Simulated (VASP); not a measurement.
# CoMo (P-6m2) in VASP: notebook, part 2 of 2

VASP 6.6.1.

## (5) Single point, PBEsol, collinear spin, ferromagnetic start

INCAR reads:

```
PREC = Accurate ; ENCUT = 600
EDIFF = 1E-6 ; ISMEAR = -1
SIGMA = 0.1 ; LREAL = F
LASPH = T ; NELM = 200
ALGO = Normal ; ISIF = 2
LWAVE = F ; LCHARG = F
ISPIN = 2 ; MAGMOM = 1.73 0.51
LORBIT = 11 ; NUPDOWN = 2.2
LMAXMIX = 4 ; GGA = PS
NBANDS = 22 ; GGA_COMPAT = F
```

KPOINTS reads:

```
regular mesh
0
Gamma
  13 13 7
```

POSCAR reads:

```
CoMo
1.0
    2.6949280000      0.0000000000      0.0000000000
   -1.3474640000      2.3338761094      0.0000000000
    0.0000000000      0.0000000000      4.1836180000
Co Mo
1 1
Direct
    0.6666666667      0.3333333333      0.5000000000
    0.3333333333      0.6666666667      0.0000000000
```

Potentials or basis: VASP PAW PBE potentials, release 64 (Co, Mo_sv).

The run is started by

```
$ cat potpaw_PBE.64/Co/POTCAR potpaw_PBE.64/Mo_sv/POTCAR > POTCAR
$ mpirun -np 1 vasp_std > vasp.out
```

OUTCAR:

```text
PREC = Accurate
   ENCUT = 600
   EDIFF = 1E-6
   ISMEAR = -1
   LREAL = F
   LASPH = T
   NELM = 200
   ISIF = 2
   ISPIN = 2
   LORBIT = 11
   NUPDOWN = 2.2
   GGA = PS

 ion  position               nearest neighbor table
   1  0.667  0.333  0.500-   2 2.61   2 2.61   2 2.61   2 2.61   2 2.61   2 2.61
   2  0.333  0.667  0.000-   1 2.61   1 2.61   1 2.61   1 2.61   1 2.61   1 2.61

  LATTYP: Found a hexagonal cell.
 ALAT       =     2.6949280000
 C/A-ratio  =     1.5524043685

  Lattice vectors:

 A1 = (   2.6949280000,   0.0000000000,   0.0000000000)
 A2 = (  -1.3474640000,   2.3338761094,   0.0000000000)
 A3 = (   0.0000000000,   0.0000000000,   4.1836180000)

Analysis of symmetry for initial positions (statically):
=====================================================================
 Subroutine PRICEL returns:
 Original cell was already a primitive cell.

 Routine SETGRP: Setting up the symmetry group for a
 hexagonal supercell.

 Subroutine GETGRP returns: Found 12 space group operations
[... 789 lines left out ...]

 spin component 2

 k-point     1 :       0.0000    0.0000    0.0000
  band No.  band energies     occupation
      1     -49.0559      1.00000
      2     -23.2370      1.00000
      3     -22.2962      1.00000
      4     -22.2962      1.00000
      5       3.6849      1.00000
      6       6.8959      1.00000
[... 589 lines left out ...]
     21      30.0130      0.00000
     22      32.0880      0.00000

 [... further k-points ...]
[... 5 lines left out ...]
  --------------------------------------------------------------------------------------
  -------------------------------------------------------------------------------------
  Total       -0.0387002     -0.0387002      0.6150832      0.0000000      0.0000000      0.0000000
  in kB       -2.3563857     -2.3563857     37.4513511      0.0000000      0.0000000      0.0000000
  external PRESSURE =      10.9128599 kB  Pullay stress =       0.0000000 kB

 VOLUME and BASIS-vectors are now :
 -----------------------------------------------------------------------------
  energy-cutoff  :      600.00
  volume of cell :       26.31
      direct lattice vectors                 reciprocal lattice vectors
     2.694928000  0.000000000  0.000000000     0.371067427  0.214235879  0.000000000
    -1.347464000  2.333876109  0.000000000     0.000000000  0.428471758  0.000000000
     0.000000000  0.000000000  4.183618000     0.000000000  0.000000000  0.239027559

 POSITION                                       TOTAL-FORCE (eV/Angst)
 -----------------------------------------------------------------------------------
      1.34746      0.77796      2.09181         0.000000      0.000000      0.000000
     -0.00000      1.55592      0.00000        -0.000000      0.000000      0.000000
 -----------------------------------------------------------------------------------
    total drift:                                0.000000     -0.000000     -0.000000

  FREE ENERGIE OF THE ION-ELECTRON SYSTEM (eV)
  ---------------------------------------------------
  free  energy   TOTEN  =       -18.7506547128 eV

  energy  without entropy=      -18.6711266716  energy(sigma->0) =      -18.71089069

 total charge

# of ion       s       p       d       tot
------------------------------------------
    1        0.486   0.510   7.241   8.237
    2        2.411   6.193   4.043  12.647
--------------------------------------------------
tot          2.896   6.703  11.285  20.884

 magnetization (x)

# of ion       s       p       d       tot
------------------------------------------
    1        0.006   0.039   1.499   1.544
    2        0.013   0.033   0.510   0.556
--------------------------------------------------
tot          0.019   0.072   2.009   2.099
```

OSZICAR:

```text
N       E                     dE             d eps       ncg     rms          rms(c)
DAV:   1     0.205200368276E+03    0.20520E+03   -0.13379E+04  7536   0.139E+03
DAV:   2    -0.136862427164E+02   -0.21889E+03   -0.20891E+03  7614   0.359E+02
DAV:   3    -0.214875415610E+02   -0.78013E+01   -0.76593E+01  8640   0.756E+01
DAV:   4    -0.215759704273E+02   -0.88429E-01   -0.88391E-01  8202   0.772E+00
DAV:   5    -0.215782850726E+02   -0.23146E-02   -0.23146E-02  8872   0.134E+00    0.233E+01
DAV:   6    -0.359294803943E+02   -0.14351E+02   -0.13028E+02  8780   0.120E+02    0.398E+01
DAV:   7    -0.191390402388E+02    0.16790E+02   -0.27214E+01  8838   0.569E+01    0.821E+00
DAV:   8    -0.191641024854E+02   -0.25062E-01   -0.85260E+00 10986   0.240E+01    0.712E+00
DAV:   9    -0.187547256384E+02    0.40938E+00   -0.18737E+00 10798   0.123E+01    0.146E+00
DAV:  10    -0.187527236565E+02    0.20020E-02   -0.31522E-02 10430   0.155E+00    0.699E-01
DAV:  11    -0.187510165189E+02    0.17071E-02   -0.38190E-03 10620   0.567E-01    0.365E-01
DAV:  12    -0.187507188995E+02    0.29762E-03   -0.32877E-04  9590   0.145E-01    0.154E-01
DAV:  13    -0.187506747596E+02    0.44140E-04   -0.14968E-04  8960   0.118E-01    0.671E-02
DAV:  14    -0.187506618521E+02    0.12908E-04   -0.22796E-05 10860   0.372E-02    0.374E-02
DAV:  15    -0.187506561921E+02    0.56600E-05   -0.98463E-06  6068   0.254E-02    0.177E-02
DAV:  16    -0.187506547440E+02    0.14481E-05   -0.50878E-06  4468   0.156E-02    0.360E-03
DAV:  17    -0.187506547128E+02    0.31162E-07   -0.54946E-07  4010   0.470E-03
   1 F= -.18750655E+02 E0= -.18710891E+02  d E =-.795280E-01  mag=     2.2000
```

Wall time 52 s (1 thread of Intel Xeon 6975P-C (Granite Rapids), shared host); peak memory 0.24 GiB.

Results:

| Item | Value |
| --- | --- |
| Free energy | -18.7507 eV |
| Pressure | 1.1 GPa |
| Net moment | 2.20 μB per cell |
| Site moments | Co +1.54; Mo +0.56 μB |
| Valence electrons inside the program's atomic spheres | Co 8.24; Mo 12.65 |

Stress tensor (GPa, compression positive):
```
-0.24  0.00  0.00
 0.00 -0.24  0.00
 0.00  0.00  3.75
```

Caveat: the PAW data sets were made with another functional, which shifts forces and pressure a little; the total moment is fixed, so each spin has its own Fermi level and the state may be an excited one.

## (6) Single point, PBEsol, collinear spin, ferromagnetic start

INCAR reads:

```
ALGO     = Normal         # electronic algorithm
EDIFF    = 1E-6           # SCF threshold, eV
ENCUT    = 600            # plane-wave cutoff, eV
GGA      = PS             # functional
GGA_COMPAT= False        
ISIF     = 2              # what is computed and relaxed
ISMEAR   = -1             # smearing method
ISPIN    = 2              # spin polarisation
LASPH    = True           # aspherical terms in the spheres
LCHARG   = False          # write CHGCAR
LMAXMIX  = 4              # l up to which the mixer works
LORBIT   = 11             # projections on sites
LREAL    = False          # projectors in reciprocal space
LWAVE    = False          # write WAVECAR
MAGMOM   = 2.06 0.89      # initial moments
NBANDS   = 22             # bands
NELM     = 200            # most SCF steps
NUPDOWN  = 3.0            # fixed moment
PREC     = Accurate       # precision mode
SIGMA    = 0.1            # smearing width, eV
```

KPOINTS reads:

```
k-points
0
Gamma
  13 13 7
```

POSCAR is that of step 5.

Potentials or basis: VASP PAW PBE potentials, release 64 (Co, Mo_sv).

The run is started by

```
$ cat potpaw_PBE.64/Co/POTCAR potpaw_PBE.64/Mo_sv/POTCAR > POTCAR
$ mpirun -np 1 vasp_std > vasp.out
```

OUTCAR:

```text
EDIFF = 1E-6
   ENCUT = 600
   GGA = PS
   ISIF = 2
   ISMEAR = -1
   ISPIN = 2
   LASPH = True
   LORBIT = 11
   LREAL = False
   NELM = 200
   NUPDOWN = 3.0
   PREC = Accurate

 ion  position               nearest neighbor table
   1  0.667  0.333  0.500-   2 2.61   2 2.61   2 2.61   2 2.61   2 2.61   2 2.61
   2  0.333  0.667  0.000-   1 2.61   1 2.61   1 2.61   1 2.61   1 2.61   1 2.61

  LATTYP: Found a hexagonal cell.
 ALAT       =     2.6949280000
 C/A-ratio  =     1.5524043685

  Lattice vectors:

 A1 = (   2.6949280000,   0.0000000000,   0.0000000000)
 A2 = (  -1.3474640000,   2.3338761094,   0.0000000000)
 A3 = (   0.0000000000,   0.0000000000,   4.1836180000)

Analysis of symmetry for initial positions (statically):
=====================================================================
 Subroutine PRICEL returns:
 Original cell was already a primitive cell.

 Routine SETGRP: Setting up the symmetry group for a
 hexagonal supercell.

 Subroutine GETGRP returns: Found 12 space group operations
 (whereof 12 operations were pure point group operations)
 out of a pool of 24 trial point group operations.

The static configuration has the point symmetry D_3h.

Analysis of symmetry for dynamics (positions and initial velocities):
=====================================================================
 Subroutine PRICEL returns:
 Original cell was already a primitive cell.

 Routine SETGRP: Setting up the symmetry group for a
 hexagonal supercell.

 Subroutine GETGRP returns: Found 12 space group operations
 (whereof 12 operations were pure point group operations)
 out of a pool of 24 trial point group operations.

The dynamic configuration has the point symmetry D_3h.

Analysis of structural, dynamic, and magnetic symmetry:
=====================================================================
 Subroutine PRICEL returns:
 Original cell was already a primitive cell.

 Routine SETGRP: Setting up the symmetry group for a
 hexagonal supercell.

 Subroutine GETGRP returns: Found 12 space group operations
 (whereof 12 operations were pure point group operations)
 out of a pool of 24 trial point group operations.

The overall configuration has the point symmetry D_3h.

 Subroutine INISYM returns: Found 12 space group operations
 (whereof 12 operations are pure point group operations),
 and found     1 'primitive' translations

----------------------------------------------------------------------------------------

                                     Primitive cell

  volume of cell :      26.3134

  direct lattice vectors                    reciprocal lattice vectors
     2.694928000  0.000000000  0.000000000     0.371067427  0.214235879  0.000000000
    -1.347464000  2.333876109  0.000000000     0.000000000  0.428471758  0.000000000
     0.000000000  0.000000000  4.183618000     0.000000000  0.000000000  0.239027559

  length of vectors
     2.694928000  2.694928000  4.183618000     0.428471758  0.428471758  0.239027559

  position of ions in fractional coordinates (direct lattice)
     0.666666667  0.333333333  0.500000000
     0.333333333  0.666666667  0.000000000

  ion indices of the primitive-cell ions
   primitive index   ion index
                 1           1
[... 59 lines left out ...]
   dimension x,y,z NGXF=    48 NGYF=   48 NGZF=   72
   ions per type =               1   1
   NGX,Y,Z   is equivalent  to a cutoff of  14.81, 14.81, 14.31 a.u.
   NGXF,Y,Z  is equivalent  to a cutoff of  29.61, 29.61, 28.61 a.u.
 SYSTEM =  unknown system
   PREC   = accura    normal or accurate (medium, high low for compatibility)
   ISTART =      0    job   : 0-new  1-cont  2-samecut
   ICHARG =      2    charge: 1-file 2-atom 10-const
   ISPIN  =      2    spin polarized calculation?
   LNONCOLLINEAR =      F non collinear calculations
   LSORBIT =      F    spin-orbit coupling
   LASPH  =      T    aspherical Exc in radial PAW
   ENCUT  =  600.0 eV  44.10 Ry    6.64 a.u.   5.38  5.38  8.36*2*pi/ulx,y,z
   NELM   =    200;   NELMIN=  2; NELMDL= -5     # of ELM steps
   EDIFF  = 0.1E-05   stopping-criterion for ELM
   LREAL  =      F    real-space projection
   EDIFFG = 0.1E-04   stopping-criterion for IOM
   NSW    =      0    number of steps for IOM
   IBRION =     -1    ionic relax: 0-MD 1-quasi-New 2-CG
   NFREE  =      0    steps in history (QN), initial steepest desc. (CG)
   ISIF   =      2    stress and relaxation
   ISYM   =      2    0-nonsym 1-usesym 2-fastsym
   POTIM  = 0.5000    time-step for ionic-motion
   TEBEG  =    0.0;   TEEND  =   0.0 temperature during run
   PSTRESS=    0.0 pullay stress
   NELECT =      23.0000    total number of electrons
   NUPDOWN=       3.0000    fix difference up-down
   EMIN   =  10.00;   EMAX   =-10.00  energy-range for DOS
   EFERMI =   0.00;   METHOD = LEGACY
   ISMEAR =    -1;   SIGMA  =   0.10  broadening in eV -4-tet -1-fermi 0-gaus
   EFERMI_NEDOS =   21; number of points for ismear=-14 and -15
   IALGO  =     38    algorithm
   IMIX   =      4    mixing-type and parameters
     AMIX     =   0.40;   BMIX     =  1.00
     AMIX_MAG =   1.60;   BMIX_MAG =  1.00
  volume/ion in A,a.u.               =      13.16        88.79
  Fermi-wavevector in a.u.,A,eV,Ry     =   1.565279  2.957949 33.335615  2.450099
  Thomas-Fermi vector in A             =   2.667779
   LORBIT       =     11    0 simple, 1 ext, 2 COOP (PROOUT), +10 PAW based schemes
   GGA     = PS    functional components
   LHFCALC =     F    Hartree Fock is set to
   AEXX    =    0.0000 exact exchange contribution
   IVDW    =     0    specifies the selected vdW correction
   LEPSILON=     F    determine dielectric tensor
   LRPA    =     F    only Hartree local field effects (RPA)
 spin polarized calculation
  energy-cutoff  :      600.00
  volume of cell :       26.31
 maximum number of plane-waves:       905
 NGX is ok and might be reduce to    24
   NGX = 11   NGY = 11   NGZ = 17

 number of electron      23.0000001 magnetization       3.0000006

 Free energy of the ion-electron system (eV)
  ---------------------------------------------------
  ext. energy  EPLUGINS =         0.00000000
  ---------------------------------------------------
  free energy    TOTEN  =       -18.23991604 eV

  energy without entropy =      -18.14812341  energy(sigma->0) =      -18.19401973

 E-fermi :  10.8797     XC(G=0): -13.5433

 val. band max:       12.4359671807   @ k =   0.3077   0.2308   0.1429
 cond. band min:      10.8864804160   @ k =   0.3077   0.0000   0.0000
 fundamental gap:     -1.5494867647
 Fermi energy:        12.4421149899

 spin component 1

 k-point     1 :       0.0000    0.0000    0.0000
  band No.  band energies     occupation
      1     -49.3519      1.00000
      2     -23.5275      1.00000
      3     -22.6541      1.00000
      4     -22.6541      1.00000
      5       3.2842      1.00000
      6       6.0931      1.00000
[... 589 lines left out ...]
     21      29.5728      0.00000
     22      31.6936      0.00000

 [... further k-points ...]

 spin component 2

 k-point     1 :       0.0000    0.0000    0.0000
  band No.  band energies     occupation
      1     -48.7529      1.00000
      2     -22.9290      1.00000
      3     -21.9959      1.00000
      4     -21.9959      1.00000
      5       3.7636      1.00000
      6       7.1044      1.00000
[... 589 lines left out ...]
     21      30.1232      0.00000
     22      32.2318      0.00000

 [... further k-points ...]
[... 5 lines left out ...]
  --------------------------------------------------------------------------------------
  -------------------------------------------------------------------------------------
  Total        1.2911061      1.2911061      1.4915675     -0.0000000      0.0000000      0.0000000
  in kB       78.6132097     78.6132097     90.8189538     -0.0000000      0.0000000      0.0000000
  external PRESSURE =      82.6817911 kB  Pullay stress =       0.0000000 kB

 VOLUME and BASIS-vectors are now :
 -----------------------------------------------------------------------------
  energy-cutoff  :      600.00
  volume of cell :       26.31
      direct lattice vectors                 reciprocal lattice vectors
     2.694928000  0.000000000  0.000000000     0.371067427  0.214235879  0.000000000
    -1.347464000  2.333876109  0.000000000     0.000000000  0.428471758  0.000000000
     0.000000000  0.000000000  4.183618000     0.000000000  0.000000000  0.239027559

 POSITION                                       TOTAL-FORCE (eV/Angst)
 -----------------------------------------------------------------------------------
      1.34746      0.77796      2.09181        -0.000000     -0.000000      0.000000
     -0.00000      1.55592      0.00000         0.000000      0.000000      0.000000
 -----------------------------------------------------------------------------------
    total drift:                                0.000000     -0.000000     -0.000000

  FREE ENERGIE OF THE ION-ELECTRON SYSTEM (eV)
  ---------------------------------------------------
  free  energy   TOTEN  =       -18.2399160449 eV

  energy  without entropy=      -18.1481234138  energy(sigma->0) =      -18.19401973

 total charge

# of ion       s       p       d       tot
------------------------------------------
    1        0.495   0.513   7.211   8.219
    2        2.409   6.196   4.062  12.667
--------------------------------------------------
tot          2.904   6.709  11.273  20.886

 magnetization (x)

# of ion       s       p       d       tot
------------------------------------------
    1        0.014   0.067   1.770   1.851
    2        0.025   0.059   0.883   0.967
--------------------------------------------------
tot          0.039   0.126   2.654   2.819
```

It took 54 s on 1 thread of Intel Xeon 6975P-C (Granite Rapids), shared host; peak memory 0.24 GiB.

What came out:

| Quantity | Value |
| --- | --- |
| Free energy | -18.2399 eV |
| Pressure | 8.3 GPa |
| Net moment | 3.00 μB per cell |
| Site moments | Co +1.85; Mo +0.97 μB |
| Valence electrons inside the program's atomic spheres | Co 8.22; Mo 12.67 |

Caveat: the cell stands under pressure; the PAW data sets were made with another functional, which shifts forces and pressure a little; the total moment is fixed, so each spin has its own Fermi level and the state may be an excited one.

## (7) Summary

| spin | fixed moment (μB) | pressure (GPa) | moment (μB) |
| --- | --- | --- | --- |
| collinear, zero start | 0.0 | -7.5 | 0.00 |
| collinear, ferromagnetic start | 0.8 | -6.1 | 0.80 |
| collinear, ferromagnetic start | 1.5 | -3.2 | 1.50 |
| collinear, ferromagnetic start | 2.2 | 1.1 | 2.20 |
| collinear, ferromagnetic start | 3.0 | 8.3 | 3.00 |

Alike in all rows: task single point; level PBEsol; potentials or basis VASP PAW PBE potentials, release 64 (Co, Mo_sv); cell as given; k mesh 13 × 13 × 7; cutoff (eV) 600; smearing fermi-dirac 0.1 eV.

Caveats: the PAW data sets were made with another functional, which shifts forces and pressure a little; the total moment is fixed, so each spin has its own Fermi level and the state may be an excited one (at least some runs); the cell stands under tension (at least some runs); the total moment is fixed, so each spin has its own Fermi level (at least some runs); the stress differs along the axes, from -5 to 0 GPa (at least some runs); the cell stands under pressure (at least some runs).

Absolute energies hang on the potentials; compare differences alone.
